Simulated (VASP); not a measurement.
# NaSb3O8 (P2_1/c) in VASP: electric field gradients with r2SCAN

Aim: the electric field gradients of NaSb3O8 with r2SCAN.

Program: VASP 6.6.1. These are calculated values, not measurements. Logs are shortened: lines on timing, memory, paths and dates and some standing lists are left out, and cuts for length are marked.

## Step 1: The cell of the first run

The structure is monoclinic, space group P2_1/c (No. 14). The conventional cell has a = 5.684 Å, b = 4.800 Å, c = 10.511 Å, α = 90.00°, β = 97.38°, γ = 90.00°. Within 2.9 Å of Na (site symmetry -1) lie 6 O at 2.18 to 2.24 Å. Within 2.6 Å of Sb (site symmetry -1) lie 6 O at 1.96 to 2.10 Å. Within 2.6 Å of Sb (site symmetry 1) lie 6 O at 1.95 to 2.10 Å. O (site symmetry 1) has 2 Sb at 1.95 to 1.96 Å and 1 Na at 2.24 Å within 2.6 Å. O (site symmetry 1) has 2 Sb at 1.96 Å and 1 Na at 2.24 Å and 1 O at 2.52 Å within 2.6 Å. O (site symmetry 1) has 3 Sb at 2.07 to 2.10 Å and 10 O at 2.52 to 2.98 Å within 3.0 Å. Within 2.6 Å of O (site symmetry 1) lie 2 Sb at 1.95 Å and 1 Na at 2.18 Å.

## Step 2: Electric field gradients, r2SCAN

The input, POSCAR:

```
NaSb3O8
1.0
    5.6843049199      0.0000000000      0.0000000000
    0.0000000000      4.7996498000      0.0000000000
   -1.3504977624      0.0000000000     10.4241336361
Na Sb O
2 6 16
Direct
    0.0000000000      0.5000000000      0.5000000000
    0.0000000000      0.0000000000      0.0000000000
    0.5000000000      0.0000000000      0.5000000000
    0.7587548300      0.5208904900      0.7499079100
    0.2412451700      0.0208904900      0.7500920900
    0.5000000000      0.5000000000      0.0000000000
    0.7587548300      0.9791095100      0.2499079100
    0.2412451700      0.4791095100      0.2500920900
    0.7029662000      0.7078207100      0.5845812200
    0.2341983300      0.8503607100      0.5798608400
    0.5178160900      0.2227146400      0.6731839400
    0.0015970400      0.2943376200      0.6854635500
    0.9984029600      0.7943376200      0.8145364500
    0.4821839100      0.7227146400      0.8268160600
    0.7658016700      0.3503607100      0.9201391600
    0.2970338000      0.2078207100      0.9154187800
    0.7029662000      0.7921792900      0.0845812200
    0.2341983300      0.6496392900      0.0798608400
    0.5178160900      0.2772853600      0.1731839400
    0.0015970400      0.2056623800      0.1854635500
    0.9984029600      0.7056623800      0.3145364500
    0.4821839100      0.7772853600      0.3268160600
    0.7658016700      0.1496392900      0.4201391600
    0.2970338000      0.2921792900      0.4154187800
```

The input, INCAR.step1:

```
PREC = Accurate
ENCUT = 520
ISMEAR = -1
SIGMA = 0.02
LREAL = Auto
LASPH = True
NELM = 100
NBANDS = 88
GGA = PE
ALGO = Normal
EDIFF = 1E-4
LWAVE = True
LCHARG = False
```

The input, INCAR.step2:

```
PREC = Accurate
ENCUT = 520
EDIFF = 1E-8
ISMEAR = -1
SIGMA = 0.02
LREAL = Auto
LASPH = True
NELM = 100
ALGO = Normal
ISIF = 2
LWAVE = False
LCHARG = False
METAGGA = R2SCAN
LMIXTAU = True
LEFG = True
NBANDS = 88
ISTART = 1
```

The input, KPOINTS:

```
Automatic mesh
0
Gamma
  4 5 3
```

Potentials or basis: VASP PAW PBE potentials, release 64 (Na_pv, Sb, O).

On the command line:

```sh
$ cat potpaw_PBE.64/Na_pv/POTCAR potpaw_PBE.64/Sb/POTCAR potpaw_PBE.64/O/POTCAR > POTCAR
$ cp INCAR.step1 INCAR
$ mpirun -np 1 vasp_std > vasp.out
$ cp INCAR.step2 INCAR
$ mpirun -np 1 vasp_std > vasp.out
```

OUTCAR:

```text
PREC = Accurate
   ENCUT = 520
   EDIFF = 1E-8
   ISMEAR = -1
   LREAL = Auto
   LASPH = True
   NELM = 100
   ISIF = 2
   METAGGA = R2SCAN
   ISTART = 1

 ion  position               nearest neighbor table
   1  0.000  0.500  0.500-  12 2.18  21 2.18  10 2.24  23 2.24   9 2.24  24 2.24   4 3.12   8 3.12

   2  0.000  0.000  0.000-  13 2.18  20 2.18  18 2.24  15 2.24  16 2.24  17 2.24   5 3.12   7 3.12

   3  0.500  0.000  0.500-   9 1.96  24 1.96  23 1.96  10 1.96  11 2.10  22 2.10   5 3.17   7 3.17
                             4 3.65   8 3.65   4 3.78   8 3.78
   4  0.759  0.521  0.750-   9 1.95  12 1.95  13 1.95  15 1.96  11 2.07  14 2.10   1 3.12   6 3.17
                             5 3.64   5 3.64   3 3.65   3 3.78
   5  0.241  0.021  0.750-  16 1.95  13 1.95  12 1.95  10 1.96  14 2.07  11 2.10   2 3.12   3 3.17
                             4 3.64   4 3.64   6 3.65   6 3.78
   6  0.500  0.500  0.000-  16 1.96  17 1.96  15 1.96  18 1.96  14 2.10  19 2.10   4 3.17   8 3.17
                             7 3.65   5 3.65   5 3.78   7 3.78
   7  0.759  0.979  0.250-  17 1.95  20 1.95  21 1.95  23 1.96  19 2.07  22 2.10   2 3.12   3 3.17
                             8 3.64   8 3.64   6 3.65   6 3.78
   8  0.241  0.479  0.250-  24 1.95  21 1.95  20 1.95  18 1.96  22 2.07  19 2.10   1 3.12   6 3.17
                             7 3.64   7 3.64   3 3.65   3 3.78
   9  0.703  0.708  0.585-   4 1.95   3 1.96   1 2.24
  10  0.234  0.850  0.580-   3 1.96   5 1.96   1 2.24
  11  0.518  0.223  0.673-   4 2.07   5 2.10   3 2.10
  12  0.002  0.294  0.685-   4 1.95   5 1.95   1 2.18
  13  0.998  0.794  0.815-   5 1.95   4 1.95   2 2.18
  14  0.482  0.723  0.827-   5 2.07   4 2.10   6 2.10
[... 8 lines left out ...]
  23  0.766  0.150  0.420-   3 1.96   7 1.96   1 2.24
  24  0.297  0.292  0.415-   8 1.95   3 1.96   1 2.24

  LATTYP: Found a simple monoclinic cell.
 ALAT       =     5.6843049199
 B/A-ratio  =     0.8443688134
 C/A-ratio  =     1.8491709296
 COS(beta)  =    -0.1284811588

  Lattice vectors:

 A1 = (   5.6843049199,   0.0000000000,   0.0000000000)
 A2 = (   0.0000000000,   4.7996498000,   0.0000000000)
 A3 = (  -1.3504977624,   0.0000000000,  10.4241336361)

Analysis of symmetry for initial positions (statically):
=====================================================================
 Subroutine PRICEL returns:
 Original cell was already a primitive cell.
[... 2005 lines left out ...]

  FORCE on cell =-STRESS in cart. coord.  units (eV):
  Direction    XX          YY          ZZ          XY          YZ          ZX
  --------------------------------------------------------------------------------------
  -------------------------------------------------------------------------------------
  Total        0.4828227      0.5297081      0.4537110      0.0000000      0.0000000     -0.0787465
  in kB        2.7200154      2.9841479      2.5560127      0.0000000      0.0000000     -0.4436240
  external PRESSURE =       2.7533920 kB  Pullay stress =       0.0000000 kB

 VOLUME and BASIS-vectors are now :
 -----------------------------------------------------------------------------
  energy-cutoff  :      520.00
  volume of cell :      284.40
      direct lattice vectors                 reciprocal lattice vectors
     5.684304920  0.000000000  0.000000000     0.175923004  0.000000000  0.022791690
     0.000000000  4.799649800  0.000000000     0.000000000  0.208348534  0.000000000
    -1.350497762  0.000000000 10.424133636     0.000000000  0.000000000  0.095931234

 POSITION                                       TOTAL-FORCE (eV/Angst)
 -----------------------------------------------------------------------------------
     -0.67525      2.39982      5.21207        -0.000000      0.000000     -0.000000
      0.00000      0.00000      0.00000        -0.000000      0.000000     -0.000000
      2.16690      0.00000      5.21207        -0.000000      0.000000     -0.000000
      3.30024      2.50009      7.81714        -0.000633      0.026906     -0.001078
      0.35831      0.10027      7.81906         0.000633      0.026906      0.001078
      2.84215      2.39982      0.00000        -0.000000      0.000000     -0.000000
[... 16 lines left out ...]
      3.78565      0.71822      4.37959         0.013134      0.005834      0.004866
      1.12741      1.40236      4.33038         0.006273      0.005057     -0.000219
 -----------------------------------------------------------------------------------
    total drift:                                0.000000      0.000000     -0.000000

  FREE ENERGIE OF THE ION-ELECTRON SYSTEM (eV)
  ---------------------------------------------------
  free  energy   TOTEN  =      -296.2751178281 eV

  energy  without entropy=     -296.2751178281  energy(sigma->0) =     -296.27511783

 Electric field gradients (V/A^2)
---------------------------------------------------------------------
 ion       V_xx      V_yy      V_zz      V_xy      V_xz      V_yz
---------------------------------------------------------------------
   1       5.133    -0.858    -4.275    -3.058     4.379     2.627
   2       5.133    -0.858    -4.275     3.058     4.379    -2.627
   3     -85.957    43.976    41.981     8.533    77.956   150.133
   4      32.275    20.279   -52.554    -8.349    14.796    56.217
   5      32.275    20.279   -52.554     8.349    14.796   -56.217
   6     -85.957    43.976    41.981    -8.533    77.956  -150.133
[... 16 lines left out ...]
  23      -5.508   -60.197    65.704    45.802   -81.243    34.575
  24     -58.087     5.299    52.789   -58.321    20.359   -93.856
---------------------------------------------------------------------

 Electric field gradients after diagonalization (V/A^2)
 (convention: |V_zz| > |V_xx| > |V_yy|)
----------------------------------------------------------------------
 ion       V_xx      V_yy      V_zz     asymmetry (V_yy - V_xx)/ V_zz
----------------------------------------------------------------------
   1       7.345     0.528    -7.873       0.866
   2       7.345     0.528    -7.873       0.866
   3    -151.520   -54.675   206.195       0.470
   4      50.848    34.720   -85.568       0.188
   5      50.848    34.720   -85.568       0.188
   6    -151.520   -54.675   206.195       0.470
[... 16 lines left out ...]
  23    -116.694    -2.202   118.896       0.963
  24    -102.357   -37.486   139.843       0.464
----------------------------------------------------------------------

           NMR quadrupolar parameters

 Cq : quadrupolar parameter    Cq=e*Q*V_zz/h
 eta: asymmetry parameters     (V_yy - V_xx)/ V_zz
 Q  : nuclear electric quadrupole moment in mb (millibarn)
----------------------------------------------------------------------
 ion       Cq(MHz)       eta       Q (mb)
----------------------------------------------------------------------
   1      -0.019       0.866       1.000
   2      -0.019       0.866       1.000
   3       0.499       0.470       1.000
   4      -0.207       0.188       1.000
   5      -0.207       0.188       1.000
   6       0.499       0.470       1.000
[... 16 lines left out ...]
  23       0.287       0.963       1.000
  24       0.338       0.464       1.000
----------------------------------------------------------------------
```

It took 36 min on 1 thread of Intel Xeon Platinum 8488C (Sapphire Rapids), shared host; peak memory 0.56 GiB.

Results:

- Free energy: -296.2751 eV
- Pressure: 0.3 GPa
- Largest force: 0.027 eV/Å
- Band gap on the k mesh: 1.60 eV
- Largest electric field gradient by atom: Na -7.9; Sb +206.2, -85.6 (each value once); O +139.8, +118.9, -124.8, +138.5 (each value once) V/Å²

Forces in eV/Å, atoms in the order of the input:
```
Na   0.000  0.000  0.000
Na   0.000  0.000  0.000
Sb   0.000  0.000  0.000
Sb  -0.001  0.027 -0.001
Sb   0.001  0.027  0.001
Sb   0.000  0.000  0.000
Sb  -0.001 -0.027 -0.001
Sb   0.001 -0.027  0.001
O   -0.006 -0.005  0.000
O   -0.013 -0.006 -0.005
O    0.005  0.007 -0.005
O    0.015 -0.010  0.006
O   -0.015 -0.010 -0.006
O   -0.005  0.007  0.005
O    0.013 -0.006  0.005
O    0.006 -0.005  0.000
O   -0.006  0.005  0.000
O   -0.013  0.006 -0.005
O    0.005 -0.007 -0.005
O    0.015  0.010  0.006
O   -0.015  0.010 -0.006
O   -0.005 -0.007  0.005
O    0.013  0.006  0.005
O    0.006  0.005  0.000
```

Levels at points of the mesh, in eV from the valence-band top:
```tsv
k point	band 67	band 68	band 69	band 70	band 71	band 72	band 73	band 74
(0.00, 0.00, 0.00)	-0.66	-0.56	-0.27	0.00	1.60	3.67	4.41	6.01
(0.50, 0.00, 0.00)	-0.75	-0.58	-0.52	-0.39	3.34	4.34	4.40	5.01
```

Electric field gradients, principal values (V/Å²):
```
atom    least    middle  greatest (by size)
1 Na    0.528     7.345              -7.873
2 Na    0.528     7.345              -7.873
3 Sb  -54.675  -151.520             206.195
4 Sb   34.720    50.848             -85.568
5 Sb   34.720    50.848             -85.568
6 Sb  -54.675  -151.520             206.195
7 Sb   34.720    50.848             -85.568
8 Sb   34.720    50.848             -85.568
 9 O  -37.486  -102.357             139.843
10 O   -2.202  -116.694             118.896
11 O   58.663    66.118            -124.782
12 O  -41.119   -97.350             138.469
13 O  -41.119   -97.350             138.469
14 O   58.663    66.118            -124.782
15 O   -2.202  -116.694             118.896
16 O  -37.486  -102.357             139.843
17 O  -37.486  -102.357             139.843
18 O   -2.202  -116.694             118.896
19 O   58.663    66.118            -124.782
20 O  -41.119   -97.350             138.469
21 O  -41.119   -97.350             138.469
22 O   58.663    66.118            -124.782
23 O   -2.202  -116.694             118.896
24 O  -37.486  -102.357             139.843
```

Caveat: without QUAD_EFG the Cq values of the log hold for a quadrupole moment of 1 mb, not for the nuclei; the PAW data sets were made with another functional, which shifts forces and pressure a little; spin-orbit coupling is left out, which moves the levels of the heavy elements.
